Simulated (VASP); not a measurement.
# Settings for Sn: density of states at the Fermi level

Sn, Fd-3m (no. 227), 2 atoms in the cell. PBE, density of states on a second, denser mesh; PAW potentials Sn_d (PBE set). VASP 6.6.1.

Wanted: states at the Fermi level within 5 %; Fermi level on the dense mesh within 0.02 eV.

States at the Fermi level: still moves by 32.4 % in the last step of the KSPACING_OPT series, so the true value can lie outside the tolerance.

POSCAR:
```
Sn
1.0
    0.0000000000      3.2333428000      3.2333428000
    3.2333428000      0.0000000000      3.2333428000
    3.2333428000      3.2333428000      0.0000000000
Sn
2
Direct
    0.7500000000      0.7500000000      0.7500000000
    0.5000000000      0.5000000000      0.5000000000
```

The series start from KSPACING_OPT: 0.16; k mesh: 6 × 6 × 6; Cutoff ENCUT (eV): 400; NEDOS: 3001. Each series keeps the choices made before it, and each single choice may use up half of a tolerance.

## KSPACING_OPT

| KSPACING_OPT | States at the Fermi level (states/eV/atom) | Fermi level on the dense mesh (eV) | Time (s) |
|---|---|---|---|
| 0.4 | 0.0026 | 5.807 | 6.9 |
| 0.25 | 0.0035 | 5.807 | 7.7 |
| 0.16 | 0.0062 | 5.819 | 13 |
| 0.1 | 0.0138 | 5.820 | 28 |
| 0.065 (reference) | 0.0204 | 5.824 | 81 |

## k mesh

| k mesh | States at the Fermi level (states/eV/atom) | Fermi level on the dense mesh (eV) | Time (s) |
|---|---|---|---|
| 4 × 4 × 4 | 0.0208 | 5.854 | 78 |
| 6 × 6 × 6 | 0.0204 | 5.824 | 81 |
| 9 × 9 × 9 (reference) | 0.0208 | 5.816 | 83 |

## Cutoff ENCUT (eV)

| Cutoff ENCUT (eV) | States at the Fermi level (states/eV/atom) | Fermi level on the dense mesh (eV) | Time (s) |
|---|---|---|---|
| 300 | 0.0203 | 5.823 | 51 |
| 400 | 0.0204 | 5.824 | 81 |
| 500 | 0.0205 | 5.824 | 110 |
| 700 (reference) | 0.0205 | 5.824 | 208 |

## NEDOS

| NEDOS | States at the Fermi level (states/eV/atom) | Fermi level on the dense mesh (eV) | Time (s) |
|---|---|---|---|
| 301 | 0.0216 | 5.847 | 55 |
| 1001 | 0.0206 | 5.829 | 54 |
| 3001 (reference) | 0.0203 | 5.823 | 51 |

## Question

The rows run from the loosest to the tightest. For each series: choose the loosest value from which every tighter one stays within half of the tolerance.

## Answer

- KSPACING_OPT: 0.065, the tightest run, since the next looser one is off by more than half of the tolerance (convergence isn't shown beyond it)
- k mesh: 6 × 6 × 6
- Cutoff ENCUT (eV): 300
- NEDOS: 1001

## All choices together

| Input | States at the Fermi level (states/eV/atom) | Fermi level on the dense mesh (eV) | Time (s) |
|---|---|---|---|
| program defaults, k points 0.5 per Å apart (naive) | 0.2117 | 5.773 | 1.6 |
| chosen settings | 0.0206 | 5.829 | 54 |
| reference settings throughout | 0.0208 | 5.815 | 254 |

The chosen settings stay within the tolerance of the reference run, but the reference itself isn't shown to be converged in: KSPACING_OPT.

## The input

INCAR:
```
SYSTEM = Sn
ALGO = Normal ; EDIFF = 1E-6
ENCUT = 300 ; GGA = PE
ISMEAR = -5 ; KPAR = 2
KSPACING_OPT = 0.065 ; LASPH = .TRUE.
LCHARG = .FALSE. ; LREAL = .FALSE.
LWAVE = .FALSE. ; NBANDS = 23
NEDOS = 1001 ; NELM = 120
PREC = Accurate ; SIGMA = 0.05
```

KPOINTS:
```
Automatic mesh
0
Gamma
  6 6 6
  0 0 0
```

Commands:
```
cat potpaw_PBE.64/Sn_d/POTCAR > POTCAR
mpirun -np 2 vasp_std > vasp.out
```

The chosen input took VASP 6.6.1 54 s on 2 cores (Intel Xeon 6975P-C (Granite Rapids)), a shared host.

## An input that fails: no diagonalisation on the second mesh

It runs to its end, but against the unchanged starting input it is off by 15019 % in the states at the Fermi level, 14.717 eV in the Fermi level on the dense mesh.

Changes against the starting input:
```
+ KPOINTS_OPT_MODE = 0
```
